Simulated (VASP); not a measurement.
# PbF2 (Fluorocronite): NMR shieldings, part 3 of 3

Aim: NMR shielding tensors and field gradients of PbF2 (Fluorocronite). The cell is of the fluorite type, one of the forms listed for this formula. The start is a cell from a database of measured crystal structures.

VASP 6.6.1, plane waves and PAW; the level of theory is named at each step.

So far. Step 2 (Ground state): The cell has a gap of 4.44 eV on this mesh and a pressure of +2.5 GPa, which holds the misfit of the given cell and coordinates with this functional, and any error of cutoff, mesh and data sets. Spin-orbit coupling is left out, which can shift or reorder these edges.

The database entry behind the starting cell differs from later determinations by our own check (0.1 to 0.3 % short, probably kX units), so it need not match the best structure at ambient conditions.

## 4. Another functional, PAW release LDA 64

This step: chemical shifts by linear response (GIPAW), LDA; plane waves and PAW (Pb_d, F) (VASP 6.6.1).

The functional is changed, to see how much the shieldings depend on it.

INCAR reads:

```
SYSTEM = PbF2
PREC = Accurate
ENCUT = 560
EDIFF = 1E-09
NELM = 100
ISMEAR = 0
SIGMA = 0.01
LREAL = .FALSE.
ALGO = Normal
GGA = CA
NBANDS = 20
LWAVE = .FALSE.
LCHARG = .FALSE.
KPAR = 2
LCHIMAG = .TRUE.
LEFG = .TRUE.
DQ = 0.001
ICHIBARE = 1
LNMR_SYM_RED = .TRUE.
```

POSCAR reads:

```
PbF2
1.0
    0.0000000000      2.9636600000      2.9636600000
    2.9636600000      0.0000000000      2.9636600000
    2.9636600000      2.9636600000      0.0000000000
Pb F
1 2
Direct
    0.0000000000      0.0000000000      0.0000000000
    0.7500000000      0.7500000000      0.7500000000
    0.2500000000      0.2500000000      0.2500000000
```

KPOINTS reads:

```
Automatic mesh
0
Gamma
6 6 6
0 0 0
```

The projector-augmented-wave data sets are Pb_d and F (LDA family, release 64).

Run with:

```bash
$ mpirun -np 2 vasp_std
```

The program printed:

```text
[banner, memory and clock lines left out]
running    2 mpi-ranks, on    1 nodes
 distrk:  each k-point on    1 cores,    2 groups
 distr:  one band on    1 cores,    1 groups

 POSCAR found type information on POSCAR PbF
 POSCAR found :  2 types and       3 ions
 LDA part: xc-table for (Slater(with rela. corr.)+CA(PZ))
 , standard interpolation
 POSCAR, INCAR and KPOINTS ok, starting setup
 FFT: planning ... GRIDC
 FFT: planning ... GRID_SOFT
 FFT: planning ... GRID
 WAVECAR not read
 entering main loop
       N       E                     dE             d eps       ncg     rms          rms(c)
DAV:   1     0.315673657235E+03    0.31567E+03   -0.15242E+04   648   0.171E+03
DAV:   2     0.146472585743E+02   -0.30103E+03   -0.28491E+03   688   0.459E+02
DAV:   3    -0.166359915103E+02   -0.31283E+02   -0.30737E+02   752   0.153E+02
DAV:   4    -0.177024207593E+02   -0.10664E+01   -0.10653E+01   740   0.288E+01
DAV:   5    -0.177335639988E+02   -0.31143E-01   -0.31142E-01   800   0.513E+00    0.751E+00
DAV:   6    -0.159930959904E+02    0.17405E+01   -0.86302E+00   880   0.237E+01    0.272E+00
DAV:   7    -0.159505228072E+02    0.42573E-01   -0.42900E-01   648   0.427E+00    0.146E+00
DAV:   8    -0.159191327346E+02    0.31390E-01   -0.10315E-01   744   0.340E+00    0.478E-01
DAV:   9    -0.159164998259E+02    0.26329E-02   -0.16313E-02   788   0.953E-01    0.906E-02
DAV:  10    -0.159167957598E+02   -0.29593E-03   -0.73448E-04   672   0.313E-01    0.328E-02
DAV:  11    -0.159167628252E+02    0.32935E-04   -0.78254E-05   740   0.918E-02    0.108E-02
DAV:  12    -0.159167646250E+02   -0.17998E-05   -0.32822E-05   776   0.632E-02    0.654E-03
DAV:  13    -0.159167636834E+02    0.94162E-06   -0.63909E-06   832   0.285E-02    0.118E-03
DAV:  14    -0.159167637008E+02   -0.17428E-07   -0.32912E-07   740   0.492E-03    0.219E-04
DAV:  15    -0.159167637010E+02   -0.18963E-09   -0.55702E-09   800   0.727E-04
ion   1
     0.0000000    -0.0000000    -0.0000000     0.0000000    -0.0000000    -0.0000000
     0.0000688    -0.0000000    -0.0000000     0.0000000    -0.0000000    -0.0000000
     0.0000947    -0.0000000    -0.0000000     0.0000000    -0.0000000    -0.0000000
     0.0001304    -0.0000000    -0.0000000     0.0000000    -0.0000000    -0.0000000
     0.0001796    -0.0000000    -0.0000000     0.0000000    -0.0000000    -0.0000000

     0.0000000     0.0000000    -0.0000000     0.0000000     0.0000000    -0.0000000
     0.0000688     0.0000000    -0.0000000     0.0000000     0.0000000    -0.0000000
     0.0000947     0.0000000    -0.0000000     0.0000000     0.0000000    -0.0000000
     0.0001304     0.0000000    -0.0000000     0.0000000     0.0000000    -0.0000000
     0.0001796     0.0000000    -0.0000000     0.0000000     0.0000000    -0.0000000

ion   2
     0.0000000     0.0000000     0.0000000    -0.0000000    -0.0000000    -0.0000000
     0.0000310     0.0000000     0.0000000    -0.0000000    -0.0000000    -0.0000000
     0.0000427     0.0000000     0.0000000    -0.0000000    -0.0000000    -0.0000000
     0.0000588     0.0000000     0.0000000    -0.0000000    -0.0000000    -0.0000000
     0.0000810     0.0000000     0.0000000    -0.0000000    -0.0000000    -0.0000000

     0.0000000     0.0000000     0.0000000    -0.0000000    -0.0000000    -0.0000000
     0.0000310     0.0000000     0.0000000    -0.0000000    -0.0000000    -0.0000000
     0.0000427     0.0000000     0.0000000    -0.0000000    -0.0000000    -0.0000000
     0.0000588     0.0000000     0.0000000    -0.0000000    -0.0000000    -0.0000000
     0.0000810     0.0000000     0.0000000    -0.0000000    -0.0000000    -0.0000000

ion   3
     0.0000000     0.0000000    -0.0000000     0.0000000    -0.0000000    -0.0000000
     0.0000310     0.0000000    -0.0000000     0.0000000    -0.0000000    -0.0000000
     0.0000427     0.0000000    -0.0000000     0.0000000    -0.0000000    -0.0000000
     0.0000588     0.0000000    -0.0000000     0.0000000    -0.0000000    -0.0000000
     0.0000810     0.0000000    -0.0000000     0.0000000    -0.0000000    -0.0000000

     0.0000000     0.0000000    -0.0000000     0.0000000    -0.0000000    -0.0000000
     0.0000310     0.0000000    -0.0000000     0.0000000    -0.0000000    -0.0000000
     0.0000427     0.0000000    -0.0000000     0.0000000    -0.0000000    -0.0000000
     0.0000588     0.0000000    -0.0000000     0.0000000    -0.0000000    -0.0000000
     0.0000810     0.0000000    -0.0000000     0.0000000    -0.0000000    -0.0000000

   1 F= -.15916764E+02 E0= -.15916764E+02  d E =-.592861E-16
DAV:   1    -0.219248949596E+03   -0.21925E+03    0.00000E+00     0   0.000E+00
DAV:   2    -0.219248949596E+03    0.00000E+00    0.00000E+00     0   0.000E+00
BDIR= 1  IDIR= 2  IQ= -1
DAV:   1    -0.438494862654E+03   -0.43849E+03   -0.29626E-02   828   0.118E+00
DAV:   2    -0.438494975331E+03   -0.11268E-03   -0.11268E-03   684   0.263E-01
DAV:   3    -0.438494976724E+03   -0.13928E-05   -0.13928E-05   864   0.326E-02
DAV:   4    -0.438494976781E+03   -0.56985E-07   -0.57097E-07   816   0.594E-03
DAV:   5    -0.438494976782E+03   -0.10361E-08   -0.92728E-09   676   0.498E-04
       N       E                     dE             d eps       ncg     rms
RMM:   1    -0.922823214375E+02   -0.92282E+02   -0.13743E+02   910   0.948E+01
RMM:   2    -0.985916712352E+02   -0.63093E+01   -0.27352E+01  1166   0.231E+01
RMM:   3    -0.991520706635E+02   -0.56040E+00   -0.18474E+00  1186   0.545E+00
RMM:   4    -0.992027322130E+02   -0.50662E-01   -0.15146E-01  1212   0.150E+00
RMM:   5    -0.992084279129E+02   -0.56957E-02   -0.16033E-02  1202   0.421E-01
RMM:   6    -0.992088950900E+02   -0.46718E-03   -0.11770E-03  1246   0.116E-01
RMM:   7    -0.992089414347E+02   -0.46345E-04   -0.16107E-04  1226   0.337E-02
RMM:   8    -0.992089462078E+02   -0.47731E-05   -0.13494E-05  1234   0.103E-02
RMM:   9    -0.992089466536E+02   -0.44577E-06   -0.12782E-06  1181   0.292E-03
RMM:  10    -0.992089466973E+02   -0.43716E-07   -0.11139E-07  1091   0.909E-04
RMM:  11    -0.992089467017E+02   -0.44011E-08   -0.13248E-08   879   0.295E-04
RMM:  12    -0.992089467023E+02   -0.58549E-09   -0.19552E-09   646   0.117E-04
BDIR= 1  IDIR= 2  IQ=  0
DAV:   1    -0.438497933099E+03   -0.43850E+03   -0.23444E-10   452   0.185E-04
DAV:   2    -0.438497933099E+03   -0.41780E-10   -0.53452E-11   384   0.888E-05
       N       E                     dE             d eps       ncg     rms
RMM:   1    -0.922979621557E+02   -0.92298E+02   -0.13771E+02   911   0.948E+01
RMM:   2    -0.985870426217E+02   -0.62891E+01   -0.27212E+01  1153   0.229E+01
RMM:   3    -0.991351595145E+02   -0.54812E+00   -0.18515E+00  1184   0.541E+00
[...]
RMM:  11    -0.983409765195E+02   -0.16159E-07   -0.68546E-08   953   0.388E-04
RMM:  12    -0.983409765209E+02   -0.13129E-08   -0.27919E-09   683   0.116E-04
RMM:  13    -0.983409765210E+02   -0.11347E-09   -0.26963E-10   604   0.712E-05
BDIR= 3  IDIR= 1  IQ=  0
DAV:   1    -0.438497933099E+03   -0.43850E+03   -0.23428E-10   452   0.185E-04
DAV:   2    -0.438497933099E+03    0.37062E-10   -0.52758E-11   384   0.888E-05
       N       E                     dE             d eps       ncg     rms
RMM:   1    -0.910598885856E+02   -0.91060E+02   -0.13492E+02   911   0.991E+01
RMM:   2    -0.975225640650E+02   -0.64627E+01   -0.29623E+01  1178   0.233E+01
RMM:   3    -0.982368503607E+02   -0.71429E+00   -0.28196E+00  1221   0.582E+00
RMM:   4    -0.983257246297E+02   -0.88874E-01   -0.22567E-01  1198   0.167E+00
RMM:   5    -0.983354053966E+02   -0.96808E-02   -0.34107E-02  1229   0.489E-01
RMM:   6    -0.983362411512E+02   -0.83575E-03   -0.17656E-03  1212   0.128E-01
RMM:   7    -0.983363134340E+02   -0.72283E-04   -0.24522E-04  1217   0.376E-02
RMM:   8    -0.983363201852E+02   -0.67512E-05   -0.15739E-05  1212   0.108E-02
RMM:   9    -0.983363208662E+02   -0.68093E-06   -0.22736E-06  1160   0.346E-03
RMM:  10    -0.983363209755E+02   -0.10930E-06   -0.32820E-07  1063   0.113E-03
RMM:  11    -0.983363209915E+02   -0.16004E-07   -0.67814E-08   870   0.387E-04
RMM:  12    -0.983363209928E+02   -0.13234E-08   -0.28864E-09   619   0.116E-04
RMM:  13    -0.983363209929E+02   -0.11435E-09   -0.26814E-10   526   0.704E-05
BDIR= 3  IDIR= 1  IQ=  1
DAV:   1    -0.438495700145E+03   -0.43850E+03   -0.30729E-02   848   0.119E+00
DAV:   2    -0.438495815759E+03   -0.11561E-03   -0.11561E-03   684   0.269E-01
DAV:   3    -0.438495817210E+03   -0.14513E-05   -0.14513E-05   856   0.328E-02
DAV:   4    -0.438495817270E+03   -0.60596E-07   -0.60587E-07   808   0.613E-03
DAV:   5    -0.438495817271E+03   -0.96543E-09   -0.91155E-09   676   0.549E-04
       N       E                     dE             d eps       ncg     rms
RMM:   1    -0.910552957727E+02   -0.91055E+02   -0.13494E+02   911   0.992E+01
RMM:   2    -0.975075677553E+02   -0.64523E+01   -0.29618E+01  1191   0.234E+01
RMM:   3    -0.982314415655E+02   -0.72387E+00   -0.28294E+00  1226   0.586E+00
RMM:   4    -0.983206232003E+02   -0.89182E-01   -0.22716E-01  1219   0.168E+00
RMM:   5    -0.983303783767E+02   -0.97552E-02   -0.34269E-02  1243   0.494E-01
RMM:   6    -0.983312184290E+02   -0.84005E-03   -0.17816E-03  1241   0.129E-01
RMM:   7    -0.983312917258E+02   -0.73297E-04   -0.24851E-04  1244   0.379E-02
RMM:   8    -0.983312985531E+02   -0.68273E-05   -0.15832E-05  1252   0.110E-02
RMM:   9    -0.983312992459E+02   -0.69284E-06   -0.23094E-06  1237   0.351E-03
RMM:  10    -0.983312993568E+02   -0.11084E-06   -0.33465E-07  1177   0.115E-03
RMM:  11    -0.983312993731E+02   -0.16265E-07   -0.68697E-08   946   0.387E-04
RMM:  12    -0.983312993744E+02   -0.13176E-08   -0.28009E-09   680   0.115E-04
RMM:  13    -0.983312993745E+02   -0.11183E-09   -0.26333E-10   602   0.706E-05
BDIR= 3  IDIR= 2  IQ= -1
DAV:   1    -0.438494862654E+03   -0.43849E+03   -0.29626E-02   828   0.118E+00
DAV:   2    -0.438494975331E+03   -0.11268E-03   -0.11268E-03   684   0.263E-01
DAV:   3    -0.438494976724E+03   -0.13927E-05   -0.13928E-05   864   0.326E-02
DAV:   4    -0.438494976781E+03   -0.57117E-07   -0.57097E-07   816   0.594E-03
DAV:   5    -0.438494976782E+03   -0.91143E-09   -0.92722E-09   676   0.498E-04
       N       E                     dE             d eps       ncg     rms
RMM:   1    -0.920964693017E+02   -0.92096E+02   -0.14086E+02   903   0.993E+01
RMM:   2    -0.988266118946E+02   -0.67301E+01   -0.30971E+01  1186   0.236E+01
RMM:   3    -0.994413669633E+02   -0.61476E+00   -0.23878E+00  1218   0.564E+00
RMM:   4    -0.995133166090E+02   -0.71950E-01   -0.20061E-01  1218   0.162E+00
RMM:   5    -0.995215381549E+02   -0.82215E-02   -0.25810E-02  1227   0.454E-01
RMM:   6    -0.995222008851E+02   -0.66273E-03   -0.14174E-03  1237   0.122E-01
RMM:   7    -0.995222593314E+02   -0.58446E-04   -0.20880E-04  1225   0.351E-02
RMM:   8    -0.995222639151E+02   -0.45837E-05   -0.95298E-06  1247   0.989E-03
RMM:   9    -0.995222642940E+02   -0.37897E-06   -0.11809E-06  1206   0.283E-03
RMM:  10    -0.995222643371E+02   -0.43078E-07   -0.12933E-07  1160   0.894E-04
RMM:  11    -0.995222643434E+02   -0.62879E-08   -0.20956E-08   928   0.289E-04
RMM:  12    -0.995222643442E+02   -0.76923E-09   -0.23861E-09   672   0.113E-04
BDIR= 3  IDIR= 2  IQ=  0
DAV:   1    -0.438497933099E+03   -0.43850E+03   -0.23450E-10   452   0.185E-04
DAV:   2    -0.438497933099E+03    0.60822E-10   -0.52400E-11   384   0.888E-05
       N       E                     dE             d eps       ncg     rms
RMM:   1    -0.921103826593E+02   -0.92110E+02   -0.14092E+02   904   0.993E+01
RMM:   2    -0.988396328051E+02   -0.67293E+01   -0.31032E+01  1173   0.235E+01
RMM:   3    -0.994460421158E+02   -0.60641E+00   -0.23743E+00  1214   0.559E+00
RMM:   4    -0.995175027878E+02   -0.71461E-01   -0.19862E-01  1193   0.160E+00
RMM:   5    -0.995256531004E+02   -0.81503E-02   -0.25634E-02  1213   0.448E-01
RMM:   6    -0.995263110925E+02   -0.65799E-03   -0.14083E-03  1210   0.120E-01
RMM:   7    -0.995263685997E+02   -0.57507E-04   -0.20551E-04  1205   0.346E-02
RMM:   8    -0.995263731175E+02   -0.45178E-05   -0.95053E-06  1203   0.969E-03
RMM:   9    -0.995263734881E+02   -0.37061E-06   -0.11573E-06  1144   0.277E-03
RMM:  10    -0.995263735301E+02   -0.41951E-07   -0.12342E-07  1061   0.863E-04
RMM:  11    -0.995263735362E+02   -0.60927E-08   -0.20407E-08   854   0.285E-04
RMM:  12    -0.995263735369E+02   -0.77075E-09   -0.24191E-09   614   0.113E-04
BDIR= 3  IDIR= 2  IQ=  1
DAV:   1    -0.438500727631E+03   -0.43850E+03   -0.29613E-02   824   0.118E+00
DAV:   2    -0.438500840352E+03   -0.11272E-03   -0.11272E-03   688   0.263E-01
DAV:   3    -0.438500841735E+03   -0.13831E-05   -0.13831E-05   872   0.321E-02
DAV:   4    -0.438500841784E+03   -0.49810E-07   -0.49748E-07   812   0.530E-03
DAV:   5    -0.438500841785E+03   -0.23340E-09   -0.33796E-09   660   0.374E-04
       N       E                     dE             d eps       ncg     rms
RMM:   1    -0.921109995878E+02   -0.92111E+02   -0.14087E+02   904   0.992E+01
RMM:   2    -0.988331448510E+02   -0.67221E+01   -0.31067E+01  1186   0.236E+01
RMM:   3    -0.994498130547E+02   -0.61667E+00   -0.23710E+00  1217   0.563E+00
RMM:   4    -0.995213285877E+02   -0.71516E-01   -0.19957E-01  1215   0.161E+00
RMM:   5    -0.995294922306E+02   -0.81636E-02   -0.25599E-02  1226   0.451E-01
RMM:   6    -0.995301477167E+02   -0.65549E-03   -0.14048E-03  1230   0.120E-01
RMM:   7    -0.995302051793E+02   -0.57463E-04   -0.20481E-04  1220   0.347E-02
RMM:   8    -0.995302096492E+02   -0.44699E-05   -0.91451E-06  1250   0.967E-03
RMM:   9    -0.995302100125E+02   -0.36327E-06   -0.11793E-06  1206   0.280E-03
RMM:  10    -0.995302100559E+02   -0.43438E-07   -0.13042E-07  1150   0.878E-04
RMM:  11    -0.995302100622E+02   -0.62514E-08   -0.21044E-08   925   0.286E-04
RMM:  12    -0.995302100630E+02   -0.77824E-09   -0.24182E-09   665   0.113E-04
       N       E                     dE             d eps       ncg     rms
RLQ:   1    -0.639533747103E+01   -0.63953E+01   -0.48949E+02   764   0.269E+02
RLQ:   2    -0.675506663667E+01   -0.35973E+00   -0.11462E+00  1062   0.347E+00
RLQ:   3    -0.677755157537E+01   -0.22485E-01   -0.64999E-02  1073   0.901E-01
RLQ:   4    -0.677929421353E+01   -0.17426E-02   -0.38700E-03  1071   0.206E-01
RLQ:   5    -0.677941896373E+01   -0.12475E-03   -0.33005E-04  1068   0.559E-02
RLQ:   6    -0.677943339656E+01   -0.14433E-04   -0.38097E-05  1055   0.170E-02
RLQ:   7    -0.677943517293E+01   -0.17764E-05   -0.76756E-06  1015   0.534E-03
RLQ:   8    -0.677943533694E+01   -0.16401E-06   -0.31809E-07   914   0.148E-03
RLQ:   9    -0.677943534941E+01   -0.12471E-07   -0.44627E-08   741   0.488E-04
RLQ:  10    -0.677943535140E+01   -0.19904E-08   -0.57580E-09   564   0.181E-04
RLQ:  11    -0.677943535168E+01   -0.28218E-09   -0.10765E-09   462   0.905E-05
```

Run time: 1.7 min. Hardware: 2 MPI ranks of Intel Xeon Platinum 8559C (Emerald Rapids), shared host; peak memory 0.44 GiB.

From OUTCAR (step 4):

```text
The static configuration has the point symmetry O_h .

 Found     16 irreducible k-points:

   NELECT =      28.0000    total number of electrons

  Total       -1.4602486     -1.4602486     -1.4602486     -0.0000000     -0.0000000      0.0000000
  in kB      -44.9388808    -44.9388808    -44.9388808     -0.0000000     -0.0000000      0.0000000
  external PRESSURE =     -44.9388808 kB  Pullay stress =       0.0000000 kB

 POSITION                                       TOTAL-FORCE (eV/Angst)
 -----------------------------------------------------------------------------------
      0.00000      0.00000      0.00000         0.000000      0.000000      0.000000
      4.44549      4.44549      4.44549         0.000000      0.000000      0.000000
      1.48183      1.48183      1.48183        -0.000000     -0.000000     -0.000000
 -----------------------------------------------------------------------------------
    total drift:                                0.000000     -0.000000      0.000000

  ORBITAL MAGNETIC SUSCEPTIBILITY, excluding core contribution
 -------------------------------------------------------------
  Approximate magnetic susceptibility, pGv (10^-6 cm^3/mole)
     1        -25.290129          0.000000         -0.000000
     2         -0.000000        -25.290129         -0.000000
     3          0.000000         -0.000000        -25.290129
 -------------------------------------------------------------
  Approximate magnetic susceptibility, vGv (10^-6 cm^3/mole)
     1        -23.153425         -0.000000          0.000000
     2          0.000000        -23.153425          0.000000
     3         -0.000000          0.000000        -23.153425

  BDIR labels direction of applied magnetic field (i.e. B0)
  For BDIR==1, B0 along x-axis, etc.
  Induced field listed along cartesian directions for each BDIR
 ------------------------------------------------------------------------------------------
                 EXCLUDING G=0 CONTRIBUTION              INCLUDING G=0 CONTRIBUTION
 ------------------------------------------------------------------------------------------
  ion  BDIR            X           Y           Z                X           Y           Z
          (   iso_shield        span        skew ) (   iso_shield        span        skew )
 ------------------------------------------------------------------------------------------
    1     1    8196.9550      0.0000      0.0000        8207.0884      0.0000      0.0000
          2       0.0000   8196.9550      0.0000           0.0000   8207.0884      0.0000
          3       0.0000      0.0000   8196.9550           0.0000      0.0000   8207.0884
          (    8196.9550      0.0000      0.0000 ) (    8207.0884      0.0000      0.0000 )

    2     1     136.2464      0.0000      0.0000         146.3797      0.0000      0.0000
          2       0.0000    136.2464      0.0000           0.0000    146.3797      0.0000
          3      -0.0000     -0.0000    136.2464          -0.0000     -0.0000    146.3797
          (     136.2464      0.0000      0.0000 ) (     146.3797      0.0000      0.0000 )

    3     1     136.2464      0.0000     -0.0000         146.3797      0.0000     -0.0000
          2       0.0000    136.2464     -0.0000           0.0000    146.3797     -0.0000
          3       0.0000      0.0000    136.2464           0.0000      0.0000    146.3797
          (     136.2464      0.0000      0.0000 ) (     146.3797      0.0000      0.0000 )
 ------------------------------------------------------------------------------------------

[... 10 parts as in an earlier step ...]

[... 1 further part left out ...]
```

Numbers from this step:

```yaml
free_energy_toten: -15.92 eV
fermi_energy: 1.539 eV
pressure: -4.494 GPa
gap_on_the_k_mesh: 4.242 eV
least_direct_gap_on_the_k_mesh: 4.379 eV
```

Valence and core; the G = 0 term is that of a spherical sample. NMR shielding, by row:

| atom | isotropic shielding (ppm) | span (ppm) | skew | isotropic shielding without the G = 0 term (ppm) |
| --- | --- | --- | --- | --- |
| Pb1 | 8207 | 0 | - | 8197 |
| F2 | 146.4 | 0 | - | 136.2 |
| F3 | 146.4 | 0 | - | 136.2 |

Electric field gradients, by row:

| atom | Vxx (V/Å²) | Vyy (V/Å²) | Vzz (V/Å²) | asymmetry |
| --- | --- | --- | --- | --- |
| Pb1 | 0.001 | 0.001 | -0.002 | - |
| F2 | -0.002 | -0.002 | 0.004 | - |
| F3 | -0.002 | -0.002 | 0.004 | - |

Against the first run the largest change is -183.0 ppm, on Pb1.

## 5. Summary

This step: chemical shifts by linear response (GIPAW), PBE, LDA; plane waves and PAW (VASP 6.6.1).

This step runs nothing: it gathers the runs above.

Isotropic shieldings. Cost is wall time times ranks on a shared host. Shieldings by setting:

| run | ENCUT (eV) | k mesh | Pb1 a (ppm) | F2 c (ppm) | cost (core minutes) |
| --- | --- | --- | --- | --- | --- |
| first run | 560 | 6x6x6 | 8390 | 170.2 | 3.47 |
| another functional | 560 | 6x6x6 | 8207 | 146.4 | 3.43 |

## 6. What came out

```yaml
pb_isotropic_shielding: 8390 ppm
f_isotropic_shielding: 170.2 ppm
```

**Reading.** At PBE the isotropic shieldings are Pb 8390 ppm; F 170.2 ppm. In the first run all tensors are isotropic to 0.5 ppm, as the cubic site symmetry asks. In the undistorted cell the field gradients vanish by symmetry; what its table shows is numerical noise. Against the first shielding run, the one with another functional moves the shieldings by at most 183 ppm. Shifts were not obtained, since a shift is the shielding of a reference compound, computed alike, less these values. The G = 0 term is the part set by the sample's shape, taken here for a sphere. Spin-orbit effects on the shifts of and near heavy atoms are left out. No finer mesh was run. The cell is of the fluorite type, one of the forms listed for this formula.

[Lines on the potential files, build, host, timing and source positions are cut from VASP's logs without a mark.]

[Logs are printed without paths, hosts, clocks, repeated set-up lines and the standing remarks that a program may print on its own settings, such as how far it seeks lower states.]

[Hosts, paths, dates, database ids (printed as entryN), source tags and the programs' standing remarks are cut or masked in the printed files.]
